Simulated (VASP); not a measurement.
# How plane-wave cutoff and number of MPI ranks change a VASP run on Sb2Pt (Geversite)

Aim: find what the plane-wave cutoff and number of MPI ranks change for Sb2Pt (Geversite), and what they cost. The series runs use PBE. The plane-wave cutoff tried: ENCUT = 140; ENCUT = 170; ENCUT = 210; ENCUT = 230; ENCUT = 260; ENCUT = 300; ENCUT = 370; ENCUT = 460. The number of MPI ranks tried: 1 ranks; 2 ranks; 4 ranks; 8 ranks. The start is a cell from a database of measured crystal structures.

Method: PBE; plane waves and PAW (Sb, Pt), in VASP 6.6.1.

### Step 1. Starting point

Symmetry: Pa-3, No. 205, cubic system. The conventional cell has a = 6.442 Å, b = 6.442 Å, c = 6.442 Å, α = 90.00°, β = 90.00°, γ = 90.00°. Nearest to Sb lie 3 Pt at 2.67 Å and 1 Sb at 2.78 Å. Nearest to Pt lie 6 Sb at 2.67 Å. Farther neighbours are not listed.

Coordinates:

```
Sb Pt
1.0
     6.44230    0.00000    0.00000
     0.00000    6.44230    0.00000
     0.00000    0.00000    6.44230
Sb Pt
8 4
Direct
  0.37530 0.37530 0.37530
  0.12470 0.62470 0.87530
  0.87530 0.12470 0.62470
  0.62470 0.87530 0.12470
  0.62470 0.62470 0.62470
  0.87530 0.37530 0.12470
  0.12470 0.87530 0.37530
  0.37530 0.12470 0.87530
  0.00000 0.00000 0.00000
  0.50000 0.00000 0.50000
  0.50000 0.50000 0.00000
  0.00000 0.50000 0.50000
```

### Step 2. Plane-wave cutoff: ENCUT = 140

The basis grows with ENCUT, and energy and stress both move with it. PBE, the usual starting point, adds the gradient of the density.

Input file INCAR:

```
SYSTEM = Sb2Pt
PREC = Accurate
ENCUT = 140
EDIFF = 1E-06
NELM = 100
ISMEAR = -1
SIGMA = 0.05
LREAL = .FALSE.
ALGO = Normal
GGA = PE
NBANDS = 52
LASPH = .TRUE.
LORBIT = 11
LWAVE = .FALSE.
LCHARG = .FALSE.
KPAR = 2
NCORE = 4
ISIF = 2
```

Input file POSCAR:

```
Sb2Pt
1.0
    6.4423000000      0.0000000000      0.0000000000
    0.0000000000      6.4423000000      0.0000000000
    0.0000000000      0.0000000000      6.4423000000
Sb Pt
8 4
Direct
    0.3753000000      0.3753000000      0.3753000000
    0.1247000000      0.6247000000      0.8753000000
    0.8753000000      0.1247000000      0.6247000000
    0.6247000000      0.8753000000      0.1247000000
    0.6247000000      0.6247000000      0.6247000000
    0.8753000000      0.3753000000      0.1247000000
    0.1247000000      0.8753000000      0.3753000000
    0.3753000000      0.1247000000      0.8753000000
    0.0000000000      0.0000000000      0.0000000000
    0.5000000000      0.0000000000      0.5000000000
    0.5000000000      0.5000000000      0.0000000000
    0.0000000000      0.5000000000      0.5000000000
```

Input file KPOINTS:

```
Automatic mesh
0
Gamma
3 3 3
0 0 0
```

PAW data sets: Sb and Pt (PBE family, release 64).

Launch:

```
mpirun -np 8 vasp_std
```

Output:

```text
[banner, memory and clock lines left out]
running    8 mpi-ranks, on    1 nodes
 distrk:  each k-point on    4 cores,    2 groups
 distr:  one band on    4 cores,    1 groups

 POSCAR found type information on POSCAR SbPt
 POSCAR found :  2 types and      12 ions
 LDA part: xc-table for (Slater+PW92), standard interpolation
 POSCAR, INCAR and KPOINTS ok, starting setup
 FFT: planning ... GRIDC
 FFT: planning ... GRID_SOFT
 FFT: planning ... GRID
 WAVECAR not read
 entering main loop
       N       E                     dE             d eps       ncg     rms          rms(c)
DAV:   1     0.166211693688E+03    0.16621E+03   -0.13837E+04   416   0.439E+02
DAV:   2    -0.581036259260E+02   -0.22432E+03   -0.21408E+03   516   0.138E+02
DAV:   3    -0.682498171654E+02   -0.10146E+02   -0.99376E+01   480   0.298E+01
DAV:   4    -0.684162597875E+02   -0.16644E+00   -0.16507E+00   496   0.375E+00
DAV:   5    -0.684207000817E+02   -0.44403E-02   -0.44378E-02   472   0.538E-01    0.729E+01
DAV:   6    -0.613229594112E+02    0.70977E+01   -0.36857E+01   448   0.275E+01    0.169E+01
DAV:   7    -0.600034636403E+02    0.13195E+01   -0.58036E+00   448   0.104E+01    0.150E+01
DAV:   8    -0.597382482144E+02    0.26522E+00   -0.73199E-01   488   0.292E+00    0.210E+00
DAV:   9    -0.597160458167E+02    0.22202E-01   -0.10841E-01   448   0.152E+00    0.805E-01
DAV:  10    -0.597164146900E+02   -0.36887E-03   -0.93654E-03   488   0.315E-01    0.372E-01
DAV:  11    -0.597164259079E+02   -0.11218E-04   -0.27613E-04   496   0.555E-02    0.152E-01
DAV:  12    -0.597163864187E+02    0.39489E-04   -0.21038E-04   480   0.658E-02    0.112E-02
DAV:  13    -0.597163875240E+02   -0.11054E-05   -0.15393E-05   488   0.140E-02    0.172E-02
DAV:  14    -0.597163869581E+02    0.56590E-06   -0.57903E-07   256   0.271E-03
   1 F= -.59716387E+02 E0= -.59702823E+02  d E =-.271270E-01
```

The job ended after 6.4 s (8 MPI ranks of Intel Xeon Platinum 8375C at 2.90GHz (Ice Lake), shared host; peak memory 0.91 GiB; 44 s of CPU time).

Lines that name or quote the potential files are left out of all logs, and their timing lines are given in words.

OUTCAR, selected parts (step 2):

```text
ion  position               nearest neighbor table
   1  0.375  0.375  0.375-  10 2.67  11 2.67  12 2.67   5 2.78   6 3.60   7 3.60   8 3.60   8 3.60
                             7 3.60   6 3.60
   2  0.125  0.625  0.875-   9 2.67  11 2.67  12 2.67   6 2.78   5 3.60   7 3.60   8 3.60   7 3.60
                             8 3.60   5 3.60
   3  0.875  0.125  0.625-   9 2.67  10 2.67  12 2.67   7 2.78   6 3.60   5 3.60   8 3.60   6 3.60
                             5 3.60   8 3.60
   4  0.625  0.875  0.125-   9 2.67  10 2.67  11 2.67   8 2.78   6 3.60   7 3.60   5 3.60   5 3.60
                             6 3.60   7 3.60
   5  0.625  0.625  0.625-  10 2.67  11 2.67  12 2.67   1 2.78   2 3.60   3 3.60   4 3.60   4 3.60
                             3 3.60   2 3.60
   6  0.875  0.375  0.125-   9 2.67  11 2.67  12 2.67   2 2.78   1 3.60   3 3.60   4 3.60   3 3.60
                             4 3.60   1 3.60
   7  0.125  0.875  0.375-   9 2.67  10 2.67  12 2.67   3 2.78   2 3.60   1 3.60   4 3.60   2 3.60
                             1 3.60   4 3.60
   8  0.375  0.125  0.875-   9 2.67  10 2.67  11 2.67   4 2.78   2 3.60   3 3.60   1 3.60   1 3.60
                             2 3.60   3 3.60
   9  0.000  0.000  0.000-   2 2.67   3 2.67   4 2.67   6 2.67   7 2.67   8 2.67
  10  0.500  0.000  0.500-   1 2.67   3 2.67   4 2.67   5 2.67   7 2.67   8 2.67
  11  0.500  0.500  0.000-   1 2.67   2 2.67   4 2.67   5 2.67   6 2.67   8 2.67
  12  0.000  0.500  0.500-   1 2.67   2 2.67   3 2.67   5 2.67   6 2.67   7 2.67

  LATTYP: Found a simple cubic cell.
 ALAT       =     6.4423000000

 Subroutine GETGRP returns: Found 24 space group operations
 (whereof  6 operations were pure point group operations)

The static configuration has the point symmetry S_6 .
 The point group associated with its full space group is T_h .

 Found      4 irreducible k-points:

   k-points           NKPTS =      4   k-points in BZ     NKDIM =      4   number of bands    NBANDS=     52

   dimension x,y,z NGX =    28 NGY =   28 NGZ =   28
   dimension x,y,z NGXF=    56 NGYF=   56 NGZF=   56

   ENCUT  =  140.0 eV  10.29 Ry    3.21 a.u.   6.22  6.22  6.22*2*pi/ulx,y,z

   NELECT =      80.0000    total number of electrons

 k-points in reciprocal lattice and weights: Automatic mesh
   0.00000000  0.00000000  0.00000000       0.037
   0.33333333  0.00000000  0.00000000       0.222
   0.33333333  0.33333333  0.00000000       0.444
   0.33333333  0.33333333  0.33333333       0.296

 average (electrostatic) potential at core
       1 -83.5192       2 -83.5192       3 -83.5192       4 -83.5192       5 -83.5192
       6 -83.5192       7 -83.5192       8 -83.5192       9 -67.5298      10 -67.5298
      11 -67.5298      12 -67.5298

 E-fermi :   9.4610

 k-point     1 :       0.0000    0.0000    0.0000
  band No.  band energies     occupation
    ...
     39       8.8496      1.99999
     40       8.8496      1.99999
     41       9.1975      1.98976
     42       9.1975      1.98976
     43       9.1975      1.98976
     44      10.3371      0.00000
     45      12.6375      0.00000
     46      12.6375      0.00000
     47      12.6375      0.00000
     48      13.8314      0.00000
    ...

 k-point     2 :       0.3333    0.0000    0.0000
  band No.  band energies     occupation
    ...
     36       7.4629      2.00000
     37       8.1313      2.00000
     38       8.1904      2.00000
     39       8.5999      2.00000
     40       9.1069      1.99832
     41       9.7484      0.00635
     42       9.8605      0.00068
     43       9.9905      0.00005
     44      10.9038      0.00000
     45      11.8043      0.00000
    ...

 k-point     3 :       0.3333    0.3333    0.0000
  band No.  band energies     occupation
    ...
     36       7.9881      2.00000
     37       8.0870      2.00000
     38       8.3181      2.00000
     39       8.6284      2.00000
     40       9.4069      1.49336
     41      10.1890      0.00000
     42      10.2375      0.00000
     43      10.7496      0.00000
     44      11.0872      0.00000
     45      11.3327      0.00000
    ...

  Total     -109.6625284   -109.6625284   -109.6625284      0.0000000      0.0000000     -0.0000000
  in kB     -657.1219930   -657.1219930   -657.1219930      0.0000000      0.0000000     -0.0000000
  external PRESSURE =    -657.1219930 kB  Pullay stress =       0.0000000 kB

  energy-cutoff  :      140.00
  volume of cell :      267.38
      direct lattice vectors                 reciprocal lattice vectors
     6.442300000  0.000000000  0.000000000     0.155224066  0.000000000  0.000000000
     0.000000000  6.442300000  0.000000000     0.000000000  0.155224066  0.000000000
     0.000000000  0.000000000  6.442300000     0.000000000  0.000000000  0.155224066

 POSITION                                       TOTAL-FORCE (eV/Angst)
 -----------------------------------------------------------------------------------
      2.41780      2.41780      2.41780        -0.079938     -0.079938     -0.079938
      0.80335      4.02450      5.63895         0.079938      0.079938     -0.079938
      5.63895      0.80335      4.02450        -0.079938      0.079938      0.079938
      4.02450      5.63895      0.80335         0.079938     -0.079938      0.079938
      4.02450      4.02450      4.02450         0.079938      0.079938      0.079938
      5.63895      2.41780      0.80335        -0.079938     -0.079938      0.079938
      0.80335      5.63895      2.41780         0.079938     -0.079938     -0.079938
      2.41780      0.80335      5.63895        -0.079938      0.079938     -0.079938
      0.00000      0.00000      0.00000         0.000000     -0.000000      0.000000
      3.22115      0.00000      3.22115         0.000000     -0.000000      0.000000
      3.22115      3.22115      0.00000         0.000000     -0.000000      0.000000
      0.00000      3.22115      3.22115         0.000000     -0.000000      0.000000
 -----------------------------------------------------------------------------------
    total drift:                                0.000000      0.000000      0.000000

  FREE ENERGIE OF THE ION-ELECTRON SYSTEM (eV)
  ---------------------------------------------------
  free  energy   TOTEN  =       -59.7163869581 eV

  energy  without entropy=      -59.6892599145  energy(sigma->0) =      -59.70282344

 total charge
# of ion       s       p       d       tot
------------------------------------------
    1        1.158   1.250   0.074   2.482
    2        1.158   1.250   0.074   2.482
    3        1.158   1.250   0.074   2.482
    4        1.158   1.250   0.074   2.482
    5        1.158   1.250   0.074   2.482
    6        1.158   1.250   0.074   2.482
    7        1.158   1.250   0.074   2.482
    8        1.158   1.250   0.074   2.482
    9        0.683   0.747   8.997  10.427
   10        0.683   0.747   8.997  10.427
   11        0.683   0.747   8.997  10.427
   12        0.683   0.747   8.997  10.427
--------------------------------------------------
tot         11.993  12.988  36.582  61.563

[... 1 further part left out ...]
```

The k-mesh is coarse for a metal.

This step gave:

- electronic steps: 14
- electrons: 80
- bands: 52
- irreducible k points: 4
- symmetry operations: 24
- free energy (TOTEN): -59.7164 eV
- energy at zero smearing: -59.7028 eV
- Fermi energy: 9.461 eV
- pressure: -65.71 GPa
- metallic: yes

The series starts at -4.9752 eV an atom and -65.71 GPa, after 14 cycles in 6.4 s.

### Step 3. Plane-wave cutoff: ENCUT = 170

Changes to INCAR since step 2:

```diff
@@ -2,3 +2,3 @@
 PREC = Accurate
-ENCUT = 140
+ENCUT = 170
 EDIFF = 1E-06
```

POSCAR is that of step 2.

KPOINTS is that of step 2.

Launch:

```
mpirun -np 8 vasp_std
```

Output:

```text
[... set-up lines as in an earlier step ...]
 entering main loop
       N       E                     dE             d eps       ncg     rms          rms(c)
DAV:   1     0.209562380214E+03    0.20956E+03   -0.15792E+04   416   0.516E+02
DAV:   2    -0.522333414719E+02   -0.26180E+03   -0.24746E+03   500   0.154E+02
DAV:   3    -0.655046160380E+02   -0.13271E+02   -0.12948E+02   504   0.357E+01
DAV:   4    -0.657078308767E+02   -0.20321E+00   -0.20186E+00   488   0.453E+00
[...]
DAV:  11    -0.622002900469E+02   -0.11142E-03   -0.15723E-04   504   0.501E-02    0.721E-02
DAV:  12    -0.622002763198E+02    0.13727E-04   -0.52878E-05   480   0.360E-02    0.178E-02
DAV:  13    -0.622002768532E+02   -0.53340E-06   -0.93043E-06   460   0.102E-02
   1 F= -.62200277E+02 E0= -.62186089E+02  d E =-.283755E-01
```

The job ended after 8.2 s (8 MPI ranks; peak memory 0.89 GiB; 59 s of CPU time).

From OUTCAR (step 3):

```text
  Total      -28.9650289    -28.9650289    -28.9650289      0.0000000      0.0000000     -0.0000000
  in kB     -173.5648249   -173.5648249   -173.5648249      0.0000000      0.0000000     -0.0000000
  external PRESSURE =    -173.5648249 kB  Pullay stress =       0.0000000 kB

 POSITION                                       TOTAL-FORCE (eV/Angst)
 -----------------------------------------------------------------------------------
      2.41780      2.41780      2.41780        -0.089523     -0.089523     -0.089523
      0.80335      4.02450      5.63895         0.089523      0.089523     -0.089523
      5.63895      0.80335      4.02450        -0.089523      0.089523      0.089523
      4.02450      5.63895      0.80335         0.089523     -0.089523      0.089523
      4.02450      4.02450      4.02450         0.089523      0.089523      0.089523
      5.63895      2.41780      0.80335        -0.089523     -0.089523      0.089523
      0.80335      5.63895      2.41780         0.089523     -0.089523     -0.089523
      2.41780      0.80335      5.63895        -0.089523      0.089523     -0.089523
      0.00000      0.00000      0.00000        -0.000000      0.000000     -0.000000
      3.22115      0.00000      3.22115        -0.000000      0.000000     -0.000000
      3.22115      3.22115      0.00000        -0.000000      0.000000     -0.000000
      0.00000      3.22115      3.22115        -0.000000      0.000000     -0.000000
 -----------------------------------------------------------------------------------
    total drift:                                0.000000      0.000000      0.000000

  FREE ENERGIE OF THE ION-ELECTRON SYSTEM (eV)
  ---------------------------------------------------
  free  energy   TOTEN  =       -62.2002768532 eV

  energy  without entropy=      -62.1719013605  energy(sigma->0) =      -62.18608911

[... 1 part as in an earlier step ...]

[... 2 further parts left out ...]
[key lines of the parts left out:]
E-fermi :   9.4532
```

Against the run before the energy moves by -206.94 meV an atom and the pressure by +48.36 GPa, after 13 cycles in 8.2 s.

### Step 4. Plane-wave cutoff: ENCUT = 210

Changes to INCAR since step 3:

```diff
@@ -2,3 +2,3 @@
 PREC = Accurate
-ENCUT = 170
+ENCUT = 210
 EDIFF = 1E-06
```

POSCAR is that of step 3.

KPOINTS is that of step 3.

Launch:

```
mpirun -np 8 vasp_std
```

Output:

```text
[... set-up lines as in an earlier step ...]
 entering main loop
       N       E                     dE             d eps       ncg     rms          rms(c)
DAV:   1     0.246521001833E+03    0.24652E+03   -0.18092E+04   440   0.616E+02
DAV:   2    -0.491357818984E+02   -0.29566E+03   -0.28208E+03   496   0.168E+02
DAV:   3    -0.646164471895E+02   -0.15481E+02   -0.15060E+02   504   0.402E+01
DAV:   4    -0.649100869182E+02   -0.29364E+00   -0.29117E+00   488   0.569E+00
[...]
DAV:  11    -0.627316552931E+02   -0.23205E-04   -0.28100E-04   488   0.782E-02    0.506E-02
DAV:  12    -0.627316348688E+02    0.20424E-04   -0.55451E-05   496   0.409E-02    0.210E-02
DAV:  13    -0.627316349773E+02   -0.10848E-06   -0.69433E-06   436   0.840E-03
   1 F= -.62731635E+02 E0= -.62717442E+02  d E =-.283857E-01
```

Wall time 6.6 s (8 MPI ranks); peak memory 0.97 GiB; 47 s of CPU time.

OUTCAR, selected parts (step 4):

```text
  Total        3.8872190      3.8872190      3.8872190      0.0000000      0.0000000     -0.0000000
  in kB       23.2930715     23.2930715     23.2930715      0.0000000      0.0000000     -0.0000000
  external PRESSURE =      23.2930715 kB  Pullay stress =       0.0000000 kB

 POSITION                                       TOTAL-FORCE (eV/Angst)
 -----------------------------------------------------------------------------------
      2.41780      2.41780      2.41780        -0.070882     -0.070882     -0.070882
      0.80335      4.02450      5.63895         0.070882      0.070882     -0.070882
      5.63895      0.80335      4.02450        -0.070882      0.070882      0.070882
      4.02450      5.63895      0.80335         0.070882     -0.070882      0.070882
      4.02450      4.02450      4.02450         0.070882      0.070882      0.070882
      5.63895      2.41780      0.80335        -0.070882     -0.070882      0.070882
      0.80335      5.63895      2.41780         0.070882     -0.070882     -0.070882
      2.41780      0.80335      5.63895        -0.070882      0.070882     -0.070882
      0.00000      0.00000      0.00000         0.000000      0.000000     -0.000000
      3.22115      0.00000      3.22115         0.000000      0.000000     -0.000000
      3.22115      3.22115      0.00000         0.000000      0.000000     -0.000000
      0.00000      3.22115      3.22115         0.000000      0.000000     -0.000000
 -----------------------------------------------------------------------------------
    total drift:                                0.000000      0.000000     -0.000000

  FREE ENERGIE OF THE ION-ELECTRON SYSTEM (eV)
  ---------------------------------------------------
  free  energy   TOTEN  =       -62.7316349773 eV

  energy  without entropy=      -62.7032492449  energy(sigma->0) =      -62.71744211

[... 1 part as in an earlier step ...]

[... 2 further parts left out ...]
[key lines of the parts left out:]
E-fermi :   9.4455
```

Against the run before the energy moves by -44.28 meV an atom and the pressure by +19.69 GPa, after 13 cycles in 6.6 s.

(Continued in part 2 of 3.)

[Lines on the potential files, build, host, timing and source positions are cut from VASP's logs without a mark.]

[Logs are printed without paths, hosts, clocks, repeated set-up lines and the standing remarks that a program may print on its own settings, such as how far it seeks lower states.]

[Hosts, paths, dates, database ids (printed as entryN), source tags and the programs' standing remarks are cut or masked in the printed files.]

[A measured line is paired with the nearest computed mode of its activity, which favours agreement.]

[In band tables of VASP the shares of atoms and orbitals are scaled to a sum of 1 inside the atoms' spheres.]
